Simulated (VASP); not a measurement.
# KNaCl2 (R-3m) in VASP: a series of runs

Runs on KNaCl2. Level: PBEsol. Tasks: single point.

All numbers are computed with VASP 6.6.1; they aren't measurements. Logs are shortened: lines on timing, memory, paths and dates and some standing lists are left out, and cuts for length are marked.

### Step 1. The cell of the first run

Symmetry: R-3m, No. 166, trigonal system. The conventional cell has a = 4.169 Å, b = 4.169 Å, c = 20.715 Å, α = 90.00°, β = 90.00°, γ = 120.00°. Within 4.0 Å of K (site symmetry -3m) lie 6 Cl at 3.02 Å. Within 3.8 Å of Na (site symmetry -3m) lie 6 Cl at 2.91 Å. Within 3.8 Å of Cl (site symmetry 3m) lie 3 Na at 2.91 Å and 3 K at 3.02 Å.

### Step 2. Single point, PBEsol

INCAR

```
SYSTEM = KNaCl2
ALGO = Normal ; EDIFF = 1E-6
ENCUT = 520 ; GGA = PS
ISIF = 2 ; ISMEAR = -1
LASPH = .True. ; LCHARG = .True.
LELF = .True. ; LREAL = .False.
LVHAR = .True. ; LWAVE = .False.
NBANDS = 23 ; NELM = 100
PREC = Accurate ; SIGMA = 0.35
```

KPOINTS

```
k-points
0
Gamma
  6 6 6
  0 0 0
```

POSCAR

```
KNaCl2
1.0
    2.0847390435      1.2036246480      6.9048485492
   -2.0847390435      1.2036246480      6.9048485492
    0.0000000000     -2.4072492959      6.9048485492
K Na Cl
1 1 2
Direct
    0.5000000000      0.5000000000      0.5000000000
    0.0000000000      0.0000000000      0.0000000000
    0.7452938125      0.7452938125      0.7452938125
    0.2547061875      0.2547061875      0.2547061875
```

Potentials or basis: VASP PAW PBE potentials, release 64 (K_sv, Na_pv, Cl).

Launch:

```bash
$ cat potpaw_PBE.64/K_sv/POTCAR potpaw_PBE.64/Na_pv/POTCAR potpaw_PBE.64/Cl/POTCAR > POTCAR
$ mpirun -np 1 vasp_std > vasp.out
```

OUTCAR:

```text
SYSTEM = KNaCl2
   EDIFF = 1E-6
   ENCUT = 520
   GGA = PS
   ISIF = 2
   ISMEAR = -1
   LASPH = .True.
   LREAL = .False.
   NELM = 100
   PREC = Accurate

 ion  position               nearest neighbor table
   1  0.500  0.500  0.500-   4 3.02   4 3.02   3 3.02   3 3.02   4 3.02   3 3.02
   2  0.000  0.000  0.000-
   3  0.745  0.745  0.745-   1 3.02   1 3.02   1 3.02
   4  0.255  0.255  0.255-   1 3.02   1 3.02   1 3.02

  LATTYP: Found a trigonal (rhomboedric) cell.
 ALAT       =     7.3124402671
 COS(alpha) =     0.8374418557

  Lattice vectors:

 A1 = (   2.0847390435,   1.2036246480,   6.9048485492)
 A2 = (  -2.0847390435,   1.2036246480,   6.9048485492)
 A3 = (   0.0000000000,  -2.4072492959,   6.9048485492)

Analysis of symmetry for initial positions (statically):
=====================================================================
 Subroutine PRICEL returns:
 Original cell was already a primitive cell.

 Routine SETGRP: Setting up the symmetry group for a
 trigonal (rhombohedral) supercell.

 Subroutine GETGRP returns: Found 12 space group operations
 (whereof 12 operations were pure point group operations)
 out of a pool of 12 trial point group operations.

The static configuration has the point symmetry D_3d.

Analysis of symmetry for dynamics (positions and initial velocities):
=====================================================================
 Subroutine PRICEL returns:
 Original cell was already a primitive cell.

 Routine SETGRP: Setting up the symmetry group for a
 trigonal (rhombohedral) supercell.

 Subroutine GETGRP returns: Found 12 space group operations
 (whereof 12 operations were pure point group operations)
 out of a pool of 12 trial point group operations.

The dynamic configuration has the point symmetry D_3d.

 Subroutine INISYM returns: Found 12 space group operations
 (whereof 12 operations are pure point group operations),
 and found     1 'primitive' translations

----------------------------------------------------------------------------------------

                                     Primitive cell

  volume of cell :     103.9557

  direct lattice vectors                    reciprocal lattice vectors
     2.084739043  1.203624648  6.904848549     0.239838171  0.138470633  0.048275256
    -2.084739043  1.203624648  6.904848549    -0.239838171  0.138470633  0.048275256
     0.000000000 -2.407249296  6.904848549     0.000000000 -0.276941266  0.048275256

  length of vectors
     7.312440267  7.312440267  7.312440267     0.281117351  0.281117351  0.281117351

  position of ions in fractional coordinates (direct lattice)
     0.500000000  0.500000000  0.500000000
     0.000000000  0.000000000  0.000000000
     0.745293813  0.745293813  0.745293813
     0.254706187  0.254706187  0.254706187

  ion indices of the primitive-cell ions
   primitive index   ion index
                 1           1
                 2           2
                 3           3
                 4           4

----------------------------------------------------------------------------------------

 KPOINTS: k-points

Automatic generation of k-mesh.
 Grid dimensions read from file:
 generate k-points for:    6    6    6

 Generating k-lattice:

  Cartesian coordinates                     Fractional coordinates (reciprocal lattice)
     0.039973029  0.023078439  0.008045876     0.166666667  0.000000000  0.000000000
    -0.039973029  0.023078439  0.008045876     0.000000000  0.166666667  0.000000000
     0.000000000 -0.046156878  0.008045876     0.000000000  0.000000000  0.166666667

  Length of vectors
     0.046852892  0.046852892  0.046852892

  Shift w.r.t. Gamma in fractional coordinates (k-lattice)
     0.000000000  0.000000000  0.000000000

 Subroutine IBZKPT returns following result:
 ===========================================

 Found     32 irreducible k-points:

 Following reciprocal coordinates:
            Coordinates               Weight
  0.000000  0.000000  0.000000      1.000000
  0.166667 -0.000000 -0.000000      6.000000
  0.333333 -0.000000 -0.000000      6.000000
  0.500000  0.000000 -0.000000      3.000000
  0.166667  0.166667 -0.000000      6.000000
  0.333333  0.166667 -0.000000     12.000000
[... 16 lines left out ...]
  0.500000  0.500000  0.166667      6.000000
 -0.333333  0.500000  0.166667     12.000000
 [... further k-points ...]
   k-points           NKPTS =     32   k-points in BZ     NKDIM =     32   number of bands    NBANDS=     23
   number of dos      NEDOS =    301   number of ions     NIONS =      4
   total plane-waves  NPLWV = 157464
   dimension x,y,z NGX =    54 NGY =   54 NGZ =   54
   dimension x,y,z NGXF=   108 NGYF=  108 NGZF=  108
   ions per type =               1   1   2
   NGX,Y,Z   is equivalent  to a cutoff of  12.28, 12.28, 12.28 a.u.
   NGXF,Y,Z  is equivalent  to a cutoff of  24.55, 24.55, 24.55 a.u.
 SYSTEM =  KNaCl2
   PREC   = accura    normal or accurate (medium, high low for compatibility)
   ISTART =      0    job   : 0-new  1-cont  2-samecut
   ICHARG =      2    charge: 1-file 2-atom 10-const
   ISPIN  =      1    spin polarized calculation?
   LNONCOLLINEAR =      F non collinear calculations
   LSORBIT =      F    spin-orbit coupling
   LASPH  =      T    aspherical Exc in radial PAW
   ENCUT  =  520.0 eV  38.22 Ry    6.18 a.u.  13.60 13.60 13.60*2*pi/ulx,y,z
   NELM   =    100;   NELMIN=  2; NELMDL= -5     # of ELM steps
   EDIFF  = 0.1E-05   stopping-criterion for ELM
   LREAL  =      F    real-space projection
   EDIFFG = 0.1E-04   stopping-criterion for IOM
   NSW    =      0    number of steps for IOM
   IBRION =     -1    ionic relax: 0-MD 1-quasi-New 2-CG
   NFREE  =      0    steps in history (QN), initial steepest desc. (CG)
   ISIF   =      2    stress and relaxation
   ISYM   =      2    0-nonsym 1-usesym 2-fastsym
   POTIM  = 0.5000    time-step for ionic-motion
   TEBEG  =    0.0;   TEEND  =   0.0 temperature during run
   PSTRESS=    0.0 pullay stress
   NELECT =      30.0000    total number of electrons
   NUPDOWN=      -1.0000    fix difference up-down
   EMIN   =  10.00;   EMAX   =-10.00  energy-range for DOS
   EFERMI =   0.00;   METHOD = LEGACY
   ISMEAR =    -1;   SIGMA  =   0.35  broadening in eV -4-tet -1-fermi 0-gaus
   EFERMI_NEDOS =   21; number of points for ismear=-14 and -15
   IALGO  =     38    algorithm
   IMIX   =      4    mixing-type and parameters
     AMIX     =   0.40;   BMIX     =  1.00
     AMIX_MAG =   1.60;   BMIX_MAG =  1.00
  volume/ion in A,a.u.               =      25.99       175.38
  Fermi-wavevector in a.u.,A,eV,Ry     =   1.081847  2.044394 15.924163  1.170393
  Thomas-Fermi vector in A             =   2.217874
   LORBIT       =      0    0 simple, 1 ext, 2 COOP (PROOUT), +10 PAW based schemes
   GGA     = PS    functional components
   LHFCALC =     F    Hartree Fock is set to
   AEXX    =    0.0000 exact exchange contribution
   IVDW    =     0    specifies the selected vdW correction
   LEPSILON=     F    determine dielectric tensor
   LRPA    =     F    only Hartree local field effects (RPA)
 non-spin polarized calculation
  energy-cutoff  :      520.00
  volume of cell :      103.96
 maximum number of plane-waves:      2821
   NGX = 27   NGY = 27   NGZ = 27

 number of electron      30.0000000 magnetization

 Free energy of the ion-electron system (eV)
  ---------------------------------------------------
  ext. energy  EPLUGINS =         0.00000000
  ---------------------------------------------------
  free energy    TOTEN  =       -13.93151396 eV

  energy without entropy =      -13.92938713  energy(sigma->0) =      -13.93045054

 E-fermi :   1.9231     XC(G=0):  -8.1241

 val. band max:       -1.3003808031   @ k =   0.0000   0.0000   0.0000
 cond. band min:       3.7119273302   @ k =   0.0000   0.0000   0.0000
 fundamental gap:      5.0123081333
 Fermi energy:         1.9230875651

 k-point     1 :       0.0000    0.0000    0.0000
  band No.  band energies     occupation
      1     -28.1343      2.00000
      2     -22.1143      2.00000
      3     -22.0962      2.00000
      4     -22.0962      2.00000
      5     -13.6868      2.00000
      6     -13.6618      2.00000
[... 15 lines left out ...]
     22       8.8601      0.00000
     23       9.2203      0.00000

 k-point     2 :       0.1667   -0.0000   -0.0000
  band No.  band energies     occupation
      1     -28.1300      2.00000
      2     -22.1134      2.00000
      3     -22.0992      2.00000
      4     -22.0968      2.00000
      5     -13.6619      2.00000
      6     -13.6315      2.00000
[... 15 lines left out ...]
     22       9.0166      0.00000
     23       9.1687      0.00000

 k-point     3 :       0.3333   -0.0000   -0.0000
  band No.  band energies     occupation
      1     -28.1213      2.00000
      2     -22.1118      2.00000
      3     -22.1053      2.00000
      4     -22.0981      2.00000
      5     -13.6479      2.00000
      6     -13.5294      2.00000
[... 15 lines left out ...]
     22       9.3982      0.00000
     23       9.4246      0.00000

 k-point     4 :       0.5000    0.0000   -0.0000
  band No.  band energies     occupation
      1     -28.1170      2.00000
      2     -22.1111      2.00000
      3     -22.1081      2.00000
      4     -22.0987      2.00000
      5     -13.6499      2.00000
      6     -13.4638      2.00000
[... 15 lines left out ...]
     22       9.2123      0.00000
     23       9.4682      0.00000

 k-point     5 :       0.1667    0.1667   -0.0000
  band No.  band energies     occupation
      1     -28.1300      2.00000
      2     -22.1134      2.00000
      3     -22.0992      2.00000
      4     -22.0968      2.00000
      5     -13.6918      2.00000
      6     -13.6003      2.00000
[... 434 lines left out ...]
 k-point    22 :      -0.1667    0.3333    0.1667
  band No.  band energies     occupation
      1     -28.1170      2.00000
      2     -22.1109      2.00000
      3     -22.1067      2.00000
      4     -22.1003      2.00000
      5     -13.6357      2.00000
      6     -13.4796      2.00000
[... 15 lines left out ...]
     22       9.7845      0.00000
     23       9.8543      0.00000

 k-point    23 :       0.5000    0.5000    0.1667
  band No.  band energies     occupation
      1     -28.1213      2.00000
      2     -22.1118      2.00000
      3     -22.1053      2.00000
      4     -22.0981      2.00000
      5     -13.6632      2.00000
      6     -13.5140      2.00000
[... 15 lines left out ...]
     22       9.3284      0.00000
     23       9.3638      0.00000

 k-point    24 :      -0.3333    0.5000    0.1667
  band No.  band energies     occupation
      1     -28.1170      2.00000
      2     -22.1109      2.00000
      3     -22.1067      2.00000
      4     -22.1003      2.00000
      5     -13.6204      2.00000
      6     -13.4982      2.00000
[... 15 lines left out ...]
     22       9.4357      0.00000
     23      10.0489      0.00000

 [... further k-points ...]

------------------------ aborting loop because EDIFF is reached ----------------------------------------

  FORCE on cell =-STRESS in cart. coord.  units (eV):
  Direction    XX          YY          ZZ          XY          YZ          ZX
  --------------------------------------------------------------------------------------
  -------------------------------------------------------------------------------------
  Total        0.1612353      0.1612353      0.1422361      0.0000000      0.0000000      0.0000000
  in kB        2.4849777      2.4849777      2.1921603      0.0000000      0.0000000      0.0000000
  external PRESSURE =       2.3873719 kB  Pullay stress =       0.0000000 kB

 VOLUME and BASIS-vectors are now :
 -----------------------------------------------------------------------------
  energy-cutoff  :      520.00
  volume of cell :      103.96
      direct lattice vectors                 reciprocal lattice vectors
     2.084739043  1.203624648  6.904848549     0.239838171  0.138470633  0.048275256
    -2.084739043  1.203624648  6.904848549    -0.239838171  0.138470633  0.048275256
     0.000000000 -2.407249296  6.904848549     0.000000000 -0.276941266  0.048275256

 POSITION                                       TOTAL-FORCE (eV/Angst)
 -----------------------------------------------------------------------------------
      0.00000      0.00000     10.35727         0.000000      0.000000      0.000000
      0.00000      0.00000      0.00000        -0.000000      0.000000      0.000000
      0.00000      0.00000     15.43842        -0.000000     -0.000000     -0.295809
      0.00000      0.00000      5.27612        -0.000000      0.000000      0.295809
 -----------------------------------------------------------------------------------
    total drift:                                0.000000      0.000000     -0.000000

  FREE ENERGIE OF THE ION-ELECTRON SYSTEM (eV)
  ---------------------------------------------------
  free  energy   TOTEN  =       -13.9315139593 eV

  energy  without entropy=      -13.9293871275  energy(sigma->0) =      -13.93045054
```

Wall time 2.8 min (1 thread of Intel Xeon Platinum 8488C (Sapphire Rapids), shared host); peak memory 0.42 GiB.

What came out:

```yaml
Free_energy: -13.9315 eV
Pressure: 0.2 GPa
Largest_force: 0.296 eV/Å
Band_gap_on_the_k_mesh: 5.01 eV
```

Forces in eV/Å, atoms in the order of the input:
```
K    0.000  0.000  0.000
Na   0.000  0.000  0.000
Cl   0.000  0.000 -0.296
Cl   0.000  0.000  0.296
```

Caveat: so wide a smearing shifts energies and pressures; the PAW data sets were made with another functional, which shifts forces and pressure a little.

### Step 3. Single point, PBEsol

INCAR

```
SYSTEM = KNaCl2
  PREC = Accurate
  ENCUT = 520
  EDIFF = 1E-6
  ISMEAR = -1
  SIGMA = 0.35
  LREAL = .FALSE.
  LASPH = .TRUE.
  NELM = 80
  ALGO = Normal
  ISIF = 2
  LWAVE = .FALSE.
  LCHARG = .FALSE.
  GGA = PS
  NBANDS = 23
```

KPOINTS

```
Automatic mesh
0
G
  6 6 6
  0 0 0
```

POSCAR

```
KNaCl2
1.0
    1.9995459102      1.1544383695      7.5057621347
   -1.9995459102      1.1544383695      7.5057621347
    0.0000000000     -2.3088767390      7.5057621347
K Na Cl
1 1 2
Direct
    0.5000000000      0.5000000000      0.5000000000
    0.0000000000      0.0000000000      0.0000000000
    0.7372511549      0.7372511549      0.7372511549
    0.2627488451      0.2627488451      0.2627488451
```

Potentials or basis: VASP PAW PBE potentials, release 64 (K_sv, Na_pv, Cl).

Launch:

```bash
$ cat potpaw_PBE.64/K_sv/POTCAR potpaw_PBE.64/Na_pv/POTCAR potpaw_PBE.64/Cl/POTCAR > POTCAR
$ mpirun -np 1 vasp_std > vasp.out
```

Wall time 2.8 min (1 thread of Intel Xeon Platinum 8488C (Sapphire Rapids), shared host); peak memory 0.49 GiB.

It converged, with:

* Free energy: -13.8464 eV
* Pressure: -0.3 GPa
* Largest force: 0.355 eV/Å
* Band gap on the k mesh: 4.58 eV

Forces in eV/Å, atoms in the order of the input:
```
K    0.000  0.000  0.000
Na   0.000  0.000  0.000
Cl   0.000  0.000  0.355
Cl   0.000  0.000 -0.355
```

Stress tensor (GPa, compression positive):
```
 0.84  0.00  0.00
 0.00  0.84  0.00
 0.00  0.00 -2.43
```

Levels at points of the mesh, in eV from the valence-band top:
| k point | band 12 | band 13 | band 14 | band 15 | band 16 | band 17 | band 18 | band 19 |
| --- | --- | --- | --- | --- | --- | --- | --- | --- |
| (0.00, 0.00, 0.00) | -0.23 | -0.23 | 0.00 | 0.00 | 4.58 | 7.13 | 7.24 | 8.76 |
| (0.50, 0.00, 0.00) | -0.92 | -0.57 | -0.53 | -0.27 | 6.49 | 7.79 | 7.80 | 8.83 |
| (0.50, 0.50, 0.00) | -0.69 | -0.66 | -0.46 | -0.34 | 6.19 | 7.08 | 7.71 | 9.63 |
| (0.50, 0.50, 0.50) | -0.15 | -0.15 | -0.08 | -0.08 | 5.59 | 6.28 | 7.04 | 8.90 |

Caveat: so wide a smearing shifts energies and pressures; the PAW data sets were made with another functional, which shifts forces and pressure a little. A k mesh can miss the band edges.
